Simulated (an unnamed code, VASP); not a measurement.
**Cross-check of CaF2 (Fluorite) between VASP and the unnamed code**

One calculation is typed for both programs; each brings its own data sets and cutoff. How far apart do they land? The cell is taken from a series of VASP runs on this material, whose earlier steps may have relaxed, scaled or displaced it; both programs get it as it stands.

Main program and level: unnamed code; plane waves, with VASP 6.6.1 beside it; band structure at PBE, dielectric response at LDA and single point at LDA.

## Step 1: The starting structure

The structure is cubic, space group Fm-3m (No. 225). Conventional cell: a = 5.462 Å, b = 5.462 Å, c = 5.462 Å, α = 90.00°, β = 90.00°, γ = 90.00°. Nearest to Ca lie 8 F at 2.37 Å. F has 4 Ca at 2.37 Å nearest. Farther neighbours and most contacts between anions are not listed.

Structure file:

```xyz
3
Lattice="0.0000 2.7310 2.7310 2.7310 0.0000 2.7310 2.7310 2.7310 0.0000" Properties=species:S:1:pos:R:3 pbc="T T T"
Ca    0.0000    0.0000    0.0000
F     4.0965    4.0965    4.0965
F     1.3655    1.3655    1.3655
```

## Step 2: VASP: band structure, PBE

Levels along a path test the potential and the projectors away from the mesh points.

Lines of VASP's logs that name or quote its potential files are left out.

INCAR

```
SYSTEM = CaF2
PREC = Accurate
ENCUT = 460
EDIFF = 1E-06
NELM = 100
ISMEAR = 0
SIGMA = 0.03
LREAL = .FALSE.
ALGO = Normal
GGA = PE
NBANDS = 25
LORBIT = 11
LWAVE = .FALSE.
LCHARG = .FALSE.
KPAR = 4
```

POSCAR

```
CaF2
1.0
    0.0000000000      2.7310000000      2.7310000000
    2.7310000000      0.0000000000      2.7310000000
    2.7310000000      2.7310000000      0.0000000000
Ca F
1 2
Direct
    0.0000000000      0.0000000000      0.0000000000
    0.7500000000      0.7500000000      0.7500000000
    0.2500000000      0.2500000000      0.2500000000
```

KPOINTS

```
Automatic mesh
0
Gamma
8 8 8
0 0 0
```

KPOINTS_OPT

```
Line mode
10
Line-mode
Reciprocal
  0.00000000   0.00000000   0.00000000 GAMMA
  0.50000000   0.00000000   0.50000000 X

  0.50000000   0.00000000   0.50000000 X
  0.50000000   0.25000000   0.75000000 W

  0.50000000   0.25000000   0.75000000 W
  0.37500000   0.37500000   0.75000000 K

  0.37500000   0.37500000   0.75000000 K
  0.00000000   0.00000000   0.00000000 GAMMA

  0.00000000   0.00000000   0.00000000 GAMMA
  0.50000000   0.50000000   0.50000000 L

  0.50000000   0.50000000   0.50000000 L
  0.62500000   0.25000000   0.62500000 U

  0.62500000   0.25000000   0.62500000 U
  0.50000000   0.25000000   0.75000000 W

  0.50000000   0.25000000   0.75000000 W
  0.50000000   0.50000000   0.50000000 L

  0.50000000   0.50000000   0.50000000 L
  0.37500000   0.37500000   0.75000000 K

  0.62500000   0.25000000   0.62500000 U
  0.50000000   0.00000000   0.50000000 X
```

PAW data sets: Ca_sv and F (PBE family, release 64).

Launch:

```
mpirun -np 4 vasp_std
```

Numbers of over 12 decimals in the logs are rounded to 6 here.

What it wrote:

```text
[banner, memory and clock lines left out]
running    4 mpi-ranks, on    1 nodes
 distrk:  each k-point on    1 cores,    4 groups
 distr:  one band on    1 cores,    1 groups

 POSCAR found type information on POSCAR CaF
 POSCAR found :  2 types and       3 ions
 LDA part: xc-table for (Slater+PW92), standard interpolation
 POSCAR, INCAR and KPOINTS ok, starting setup
 FFT: planning ... GRIDC
 FFT: planning ... GRID_SOFT
 FFT: planning ... GRID
 WAVECAR not read
 entering main loop
       N       E                     dE             d eps       ncg     rms          rms(c)
DAV:   1     0.184368802051E+03    0.18437E+03   -0.12131E+04  1450   0.891E+02
DAV:   2    -0.100512454579E+02   -0.19442E+03   -0.18712E+03  1703   0.274E+02
DAV:   3    -0.184069308122E+02   -0.83557E+01   -0.83038E+01  1728   0.572E+01
DAV:   4    -0.186270401898E+02   -0.22011E+00   -0.21995E+00  1824   0.784E+00
DAV:   5    -0.186295861243E+02   -0.25459E-02   -0.25458E-02  1733   0.809E-01    0.795E+00
DAV:   6    -0.173154591691E+02    0.13141E+01   -0.35842E+00  1568   0.120E+01    0.295E+00
DAV:   7    -0.173149902242E+02    0.46894E-03   -0.10717E-01  1702   0.252E+00    0.174E+00
DAV:   8    -0.173340931280E+02   -0.19103E-01   -0.40826E-02  1721   0.168E+00    0.265E-01
DAV:   9    -0.173350983789E+02   -0.10053E-02   -0.36787E-03  1656   0.428E-01    0.109E-01
DAV:  10    -0.173363912809E+02   -0.12929E-02   -0.13370E-03  1553   0.226E-01    0.276E-02
DAV:  11    -0.173363928783E+02   -0.15974E-05   -0.90132E-05  1743   0.669E-02    0.105E-02
DAV:  12    -0.173363947078E+02   -0.18295E-05   -0.93505E-06  1677   0.272E-02    0.254E-03
DAV:  13    -0.173363948061E+02   -0.98307E-07   -0.14903E-06  1576   0.926E-03
   1 F= -.17336395E+02 E0= -.17336395E+02  d E =-.788786E-41
 Start KPOINTS_OPT (optional k-point list driver)
k-point batch [1-29\100]
       N       E                     dE             ncg
DAV:   1    -0.256762834367E+04   -0.23899E+05     1450
DAV:   2    -0.815068307097E+04   -0.55831E+04     1736
DAV:   3    -0.838518411391E+04   -0.23450E+03     1695
DAV:   4    -0.838952040875E+04   -0.43363E+01     1674
DAV:   5    -0.838960437636E+04   -0.83968E-01     1578
DAV:   6    -0.838960636468E+04   -0.19883E-02     1647
DAV:   7    -0.838960641376E+04   -0.49079E-04     1577
DAV:   8    -0.838960641495E+04   -0.11934E-05     1094
DAV:   9    -0.838960641504E+04   -0.85936E-07      865
[...]
k-point batch [88-100\100]
       N       E                     dE             ncg
DAV:   1     0.117101710627E+05   -0.12868E+05      650
DAV:   2     0.916267195718E+04   -0.25475E+04      796
DAV:   3     0.905694089046E+04   -0.10573E+03      772
DAV:   4     0.905501292338E+04   -0.19280E+01      702
DAV:   5     0.905497579975E+04   -0.37124E-01      724
DAV:   6     0.905497497216E+04   -0.82759E-03      714
DAV:   7     0.905497495085E+04   -0.21310E-04      736
DAV:   8     0.905497495034E+04   -0.51580E-06      466
```

From OUTCAR (step 2):

```text
ion  position               nearest neighbor table
   1  0.000  0.000  0.000-   2 2.37   2 2.37   2 2.37   2 2.37   3 2.37   3 2.37   3 2.37   3 2.37

  LATTYP: Found a face centered cubic cell.
 ALAT       =     5.4620000000

 Subroutine GETGRP returns: Found 48 space group operations
 (whereof 48 operations were pure point group operations)

The static configuration has the point symmetry O_h .

 Found     29 irreducible k-points:

   k-points           NKPTS =     29   k-points in BZ     NKDIM =     29   number of bands    NBANDS=     25

   dimension x,y,z NGX =    28 NGY =   28 NGZ =   28
   dimension x,y,z NGXF=    56 NGYF=   56 NGZF=   56

   ENCUT  =  460.0 eV  33.81 Ry    5.81 a.u.   6.75  6.75  6.75*2*pi/ulx,y,z

   NELECT =      24.0000    total number of electrons

 k-points in reciprocal lattice and weights: Automatic mesh
   0.00000000  0.00000000  0.00000000       0.002
   0.12500000  0.00000000  0.00000000       0.016
   0.25000000  0.00000000  0.00000000       0.016
   0.37500000  0.00000000  0.00000000       0.016
   0.50000000  0.00000000  0.00000000       0.008
   0.12500000  0.12500000  0.00000000       0.012
   0.25000000  0.12500000  0.00000000       0.047
   0.37500000  0.12500000  0.00000000       0.047
   0.50000000  0.12500000  0.00000000       0.047
[...]
-0.37500000  0.50000000  0.12500000       0.023
  -0.25000000  0.50000000  0.25000000       0.012

 average (electrostatic) potential at core
       1 -45.8289       2 -76.8590       3 -76.8590

 E-fermi :  -0.6963

 k-point     1 :       0.0000    0.0000    0.0000
  band No.  band energies     occupation
    ...
      8      -3.0820      2.00000
      9      -3.0820      2.00000
     10      -1.2300      2.00000
     11      -1.2300      2.00000
     12      -1.2300      2.00000
     13       6.3089      0.00000
     14       8.1961      0.00000
     15       8.1961      0.00000
     16      10.2581      0.00000
     17      10.2581      0.00000
    ...

 k-point     2 :       0.1250    0.0000    0.0000
  band No.  band energies     occupation
    ...
      8      -3.0114      2.00000
      9      -2.9541      2.00000
     10      -1.4098      2.00000
     11      -1.3012      2.00000
     12      -1.3012      2.00000
     13       6.7088      0.00000
     14       8.2287      0.00000
     15       8.2287      0.00000
     16      10.1098      0.00000
     17      10.2193      0.00000
    ...

 k-point     3 :       0.2500    0.0000    0.0000
  band No.  band energies     occupation
    ...
      8      -2.8270      2.00000
      9      -2.6523      2.00000
     10      -1.7885      2.00000
     11      -1.4825      2.00000
     12      -1.4825      2.00000
     13       7.6135      0.00000
     14       8.3063      0.00000
     15       8.3063      0.00000
     16       9.8728      0.00000
     17      10.1228      0.00000
    ...

  Total        0.2549011      0.2549011      0.2549011      0.0000000      0.0000000      0.0000000
  in kB       10.0250657     10.0250657     10.0250657      0.0000000      0.0000000      0.0000000
  external PRESSURE =      10.0250657 kB  Pullay stress =       0.0000000 kB

  energy-cutoff  :      460.00
  volume of cell :       40.74
      direct lattice vectors                 reciprocal lattice vectors
     0.000000000  2.731000000  2.731000000    -0.183083120  0.183083120  0.183083120
     2.731000000  0.000000000  2.731000000     0.183083120 -0.183083120  0.183083120
     2.731000000  2.731000000  0.000000000     0.183083120  0.183083120 -0.183083120

 POSITION                                       TOTAL-FORCE (eV/Angst)
 -----------------------------------------------------------------------------------
      0.00000      0.00000      0.00000        -0.000000     -0.000000     -0.000000
      4.09650      4.09650      4.09650        -0.000000      0.000000     -0.000000
      1.36550      1.36550      1.36550         0.000000     -0.000000      0.000000
 -----------------------------------------------------------------------------------
    total drift:                                0.000000      0.000000      0.000000

  FREE ENERGIE OF THE ION-ELECTRON SYSTEM (eV)
  ---------------------------------------------------
  free  energy   TOTEN  =       -17.3363948061 eV

  energy  without entropy=      -17.3363948061  energy(sigma->0) =      -17.33639481

 total charge
# of ion       s       p       d       tot
------------------------------------------
    1        2.021   5.870   0.216   8.107
    2        1.744   4.394   0.000   6.138
    3        1.744   4.394   0.000   6.138
--------------------------------------------------
tot          5.509  14.658   0.216  20.383

[... 3 further parts left out ...]
```

The run ends at a pressure of 1.00 GPa.

## Step 3: unnamed code: band structure, PBE

The unnamed code runs on its default PAW (the set named soft_2) files.

The same cell, functional, mesh and smearing now go to the unnamed code, which takes its cutoff from its data sets.

input.yaml

```yaml
crystal:
  lattice:
    - [0.0, 2.731, 2.731]
    - [2.731, 0.0, 2.731]
    - [2.731, 2.731, 0.0]
  atoms:
    - { symbol: Ca, position: [0.0, 0.0, 0.0] }
    - { symbol: F, position: [0.75, 0.75, 0.75] }
    - { symbol: F, position: [0.25, 0.25, 0.25] }
hamiltonian:
  xc: pbe
  pseudopotentials: { kind: paw }
kpoints:
  mp_grid: { grid: [8, 8, 8] }
  band_path:
    path:
      - [0.0, 0.0, 0.0]
      - [0.16667, 0.0, 0.16667]
      - [0.33333, 0.0, 0.33333]
      - [0.5, 0.0, 0.5]
      - [0.5, 0.08333, 0.58333]
      - [0.5, 0.19444, 0.69444]
      - [0.5, 0.25, 0.75]
      - [0.45833, 0.29167, 0.75]
      - [0.40278, 0.34722, 0.75]
      - [0.375, 0.375, 0.75]
      - [0.20833, 0.20833, 0.41667]
      - [0.08333, 0.08333, 0.16667]
      - [0.0, 0.0, 0.0]
      - [0.22222, 0.22222, 0.22222]
      - [0.38889, 0.38889, 0.38889]
      - [0.51389, 0.47222, 0.51389]
      - [0.55556, 0.38889, 0.55556]
      - [0.61111, 0.27778, 0.61111]
      - [0.61111, 0.25, 0.63889]
      - [0.56944, 0.25, 0.68056]
      - [0.51389, 0.25, 0.73611]
      - [0.5, 0.27778, 0.72222]
      - [0.5, 0.38889, 0.61111]
      - [0.5, 0.47222, 0.52778]
      - [0.48611, 0.48611, 0.52778]
      - [0.43056, 0.43056, 0.63889]
      - [0.38889, 0.38889, 0.72222]
      - [0.59722, 0.19444, 0.59722]
      - [0.55556, 0.11111, 0.55556]
      - [0.5, 0.0, 0.5]
    npoints: 1
scf:
  occupations: { method: gaussian, width: 0.03 }
  n_extra_bands: 7
output:
  forces: true
  stress: true
  eigenvalues: true
```

Launch:

```
dft run input.yaml --threads 2 --pin off --max-ram 4608MiB --backend cpu --events-out ev --progress --plain --runs-dir out
```

What it wrote:

```text
scf.n_extra_bands = 7 over 12 filled bands (N_el = 24.0): the run solves 19 bands
Engine: dft, aarch64-unknown-linux-gnu
Pseudopotentials: kind: paw
Pseudopotential: Ca, paw, valence charge 10, recommended cutoff 420 eV (normal), Ca.paw
Pseudopotential: F, paw, valence charge 7, recommended cutoff 420 eV (normal), F.paw
Functional definition: PBE
  parameter kappa = 0.804
  parameter beta = 0.066725
  exchange = pbe_x(kappa = kappa, mu = beta*pi^2/3)
  correlation = pbe_c(beta = beta)
Crystal: 3 atoms, lattice volume = 40.738 Å³
Basis set: ecut = 420 eV, 821 PW (Γ), exchange–correlation on 54×54×54 points (8 copies of the dense FFT grid, shifted against one another)
Bands: 19, of which v1, the nominal top of the filled ones, is band 12 counted from 1 (11 counted from 0)
Symmetry: 48 space group operations
Space group: Fm-3m (ITA 225), of the structure as read, at distance tolerance 3.4e-5 Å
k-points: 29 of 512
Non-local potential: Ca, projectors of the file, l = 0: 3, l = 1: 2, l = 2: 2
Non-local potential: F, projectors of the file, l = 0: 2, l = 1: 2, l = 2: 1
PAW form: soft (Blöchl's): semilocal exchange-correlation on the pseudo side does not see the compensation charge
PAW one-centre angular grid: Ca, 110 points (default); XC on 64 Gauss nodes
PAW one-centre angular grid: F, 110 points (default); XC on 64 Gauss nodes
Initial density: superposition of atomic densities (neutral atoms: chi_scale 0, normalization atom), corrected by the library's trained network
Initial wavefunctions: pseudopotential atomic-orbital guess
Functional: x = pbe(κ = 0.804, μ = 0.219515), c = pbe(β = 0.066725)
SCF iter   1: F=—  HF=-3439.803324 eV  |F-HF|=—  |Δ(HF+E_count)|=         —  Δρ=1.25e-3  dr2=4.84e-4  ethr=1.77e-3  ⟨swp⟩=8.0  Hψ=3501  notcnv=0
preconditioner: auto → none  [insulator: Δε(μ)=7.307 eV  Ē_g=19.753 eV  σ=0.030 eV  W_gap=1.00  n_scr=14 (ndim 8)  ℏωp=27.3 eV  f_vac=0.118  D(μ)=0.00/eV (n_scr^D=0)  ε∞_Penn≈2.9]
SCF iter   2: F=—  HF=-3439.803886 eV  |F-HF|=—  |Δ(HF+E_count)|=   5.62e-4  Δρ=1.77e-3  dr2=9.34e-4  ethr=2.02e-6  ⟨swp⟩=2.0  Hψ=1277  notcnv=0  defer=26
SCF iter   3: F=—  HF=-3439.803672 eV  |F-HF|=—  |Δ(HF+E_count)|=   2.14e-4  Δρ=6.00e-4  dr2=1.27e-4  ethr=2.02e-6  ⟨swp⟩=2.1  Hψ=699  notcnv=0  defer=26
SCF iter   4: F=—  HF=-3439.803682 eV  |F-HF|=—  |Δ(HF+E_count)|=   1.10e-5  Δρ=2.12e-4  dr2=1.67e-5  ethr=5.31e-7  ⟨swp⟩=2.3  Hψ=708  notcnv=0  defer=26
SCF iter   5: F=—  HF=-3439.803421 eV  |F-HF|=—  |Δ(HF+E_count)|=   2.61e-4  Δρ=1.99e-5  dr2=1.77e-7  ethr=6.97e-8  ⟨swp⟩=2.0  Hψ=776  notcnv=0  defer=26
SCF iter   6: F=—  HF=-3439.803421 eV  |F-HF|=—  |Δ(HF+E_count)|=   6.08e-8  Δρ=2.03e-5  dr2=1.62e-7  ethr=4.17e-10  ⟨swp⟩=7.5  Hψ=2489  notcnv=0
SCF iter   7: F=-3439.803421 eV  HF=-3439.803421 eV  |F-HF|=2.22e-8  |Δ(HF+E_count)|=   4.34e-8  Δρ=7.87e-6  dr2=2.43e-8  ethr=4.17e-10  ⟨swp⟩=2.2  Hψ=1763  notcnv=0
SCF 1 converged in 7 iterations: F = -3439.803421 eV  dr2 = 2.43e-8
  greatest PAW one-centre occupation: 0.995 electrons in one spin orbital (limit 2), on the Ca atom at site 0 (counted from 0), in its partial waves of l = 0
NSCF: frozen V_eff on 30 k-points
SCF converged after 7 iterations
Free energy (F): -3439.803421 eV
Harris-Foulkes:  -3439.803421 eV  (|F-HF|=2.22e-8)
Internal energy: -3439.803421 eV  (E = F + TS)
E sigma→0 (E₀):  -3439.803421 eV
Fermi energy:    6.976973 eV
--- Per-component energies (eV) ---
  E_band       = -186.472332
  E_kinetic    = 694.018600
  E_local      = -1788.703950  (includes V_loc(G=0)·N_el)
  E_nonlocal   = 210.138240
  E_hartree    = 636.783402
  E_xc         = -299.060004
  E_vxc        = -378.627929  (∫ρ·V_xc dr)
  E_paw        = -1259.593453  (= ΣΔE_a)
  E_vpaw       = -196.871902  (= ΣTr[D̂ρ^β])
  E_aug_tail   = 0.004108  (compensation charges beyond the density's cutoff)
  E_ewald      = -1633.390363
  E_smearing   = -0.000000  (= −TS)
  E_closure    = -0.000000  (closes the sum)
  Σ components = -3439.803421   (vs F -3439.803421, Δ=0.00e0)
--- Forces (eV/Å), atoms counted from 1 ---
  atom   1  Ca    -0.00000000     0.00000000    -0.00000000
  atom   2  F     -0.00000000     0.00000000    -0.00000000
  atom   3  F      0.00000000     0.00000000     0.00000000
  max |Σ_I F_I| component: 4.63e-18 eV/Å
--- Stress (GPa, compression-positive) ---
        2.205430       0.000000      -0.000000
       -0.000000       2.205430      -0.000000
       -0.000000       0.000000       2.205430
  P = ⅓ Tr σ = 2.2054 GPa (22.054 kbar)
--- Band table (eV; the first three rows and the last of 29) ---
  k-point 0: bands = [... 8 lower, 1.2230, 3.0720, 3.0720, 3.0720, 10.6272, 12.4973, 12.4973, 14.5513, ... 3 higher]
  k-point 1: bands = [... 8 lower, 1.3501, 2.8915, 3.0002, 3.0002, 11.0263, 12.5297, 12.5297, 14.4028, ... 3 higher]
  k-point 2: bands = [... 8 lower, 1.6499, 2.5141, 2.8184, 2.8184, 11.9287, 12.6069, 12.6069, 14.1676, ... 3 higher]
  k-point 28: bands = [... 8 lower, 2.2866, 2.2866, 3.0494, 3.2365, 11.7756, 13.0745, 13.2620, 13.2620, ... 3 higher]
```

It took 1.3 s on 2 threads of Arm Neoverse V1, shared host; peak memory 0.28 GiB.

## Step 4: Comparison

Known differences besides the potentials themselves: the cutoff is 420 eV in the unnamed code and 460 eV in VASP; VASP leaves aspherical gradient terms in its spheres out (LASPH is not set), the unnamed code keeps them. Total energies have different zeros and are not compared.

Compared:

```tsv
quantity	unnamed code	VASP	difference
pressure (GPa)	2.21	1.00	+1.20
pressure without the unnamed code's Pulay correction (GPa)	1.64	1.00	+0.63
gap over the path points (eV)	7.301	7.282	+0.018
```

Levels at points of the path, from each program's valence-band top (eV; 4 filled, then empty):

```tsv
k (reciprocal lattice)	unnamed code	VASP
0.000 0.000 0.000	-2.10 -0.26 -0.26 -0.26 7.30 9.17 9.17	-2.11 -0.26 -0.26 -0.26 7.28 9.17 9.17
0.167 0.000 0.167	-1.64 -0.98 -0.24 -0.24 8.19 9.10 9.38	-1.64 -0.98 -0.24 -0.24 8.17 9.10 9.38
0.333 0.000 0.333	-1.80 -0.60 -0.29 -0.29 8.42 9.83 10.04	-1.80 -0.60 -0.29 -0.29 8.42 9.83 10.05
0.500 0.000 0.500	-1.65 -0.36 -0.36 0.00 8.13 9.52 10.08	-1.65 -0.36 -0.36 0.00 8.12 9.52 10.08
0.500 0.083 0.583	-1.57 -0.46 -0.34 -0.02 8.20 9.56 10.01	-1.57 -0.46 -0.35 -0.02 8.19 9.56 10.01
0.500 0.194 0.694	-1.25 -0.82 -0.29 -0.08 8.40 9.77 9.80	-1.25 -0.82 -0.29 -0.08 8.40 9.77 9.80
0.500 0.250 0.750	-1.04 -1.04 -0.28 -0.09 8.45 9.75 9.94	-1.04 -1.04 -0.28 -0.09 8.45 9.75 9.94
0.458 0.292 0.750	-1.21 -0.88 -0.30 -0.10 8.43 9.76 9.81	-1.21 -0.88 -0.30 -0.10 8.43 9.76 9.81
0.403 0.347 0.750	-1.44 -0.68 -0.40 -0.10 8.39 9.72 9.80	-1.44 -0.69 -0.41 -0.10 8.39 9.72 9.81
0.375 0.375 0.750	-1.50 -0.64 -0.44 -0.10 8.38 9.71 9.81	-1.50 -0.64 -0.44 -0.10 8.38 9.71 9.81
```

Among the levels compared at these points, filled levels agree within 5 meV and empty ones within 18 meV. The unnamed code's pressure holds a Pulay correction of 0.57 GPa; VASP's holds none.

## Step 5: Other set-ups

Further runs change the set-up of one program: the unnamed code's method, potentials or start, or VASP's data sets, cutoff or form of LDA. The table gives the unnamed code less VASP for each quantity, since a change that brings one quantity closer may part another.

```tsv
run	pressure (GPa)	gap over the path points (eV)
as above	1.2	0.018
The unnamed code's larger PAW set (cutoff 1300 eV)	1.2	0.012
norm-conserving potentials (cutoff 1320 eV)	1.1	0.0047
```

Wall times of the further runs, in the table's order: the unnamed code 5 s and the unnamed code 5.1 s, on 2 threads of Arm Neoverse V1, shared host.

[end of part 1 of 2]

[Lines on the potential files, build, host, timing and source positions are cut from VASP's logs without a mark.]

[Logs are printed without paths, hosts, clocks, repeated set-up lines and the standing remarks that a program may print on its own settings, such as how far it seeks lower states.]

[Hosts, paths, dates, database ids (printed as entryN), source tags and the programs' standing remarks are cut or masked in the printed files.]
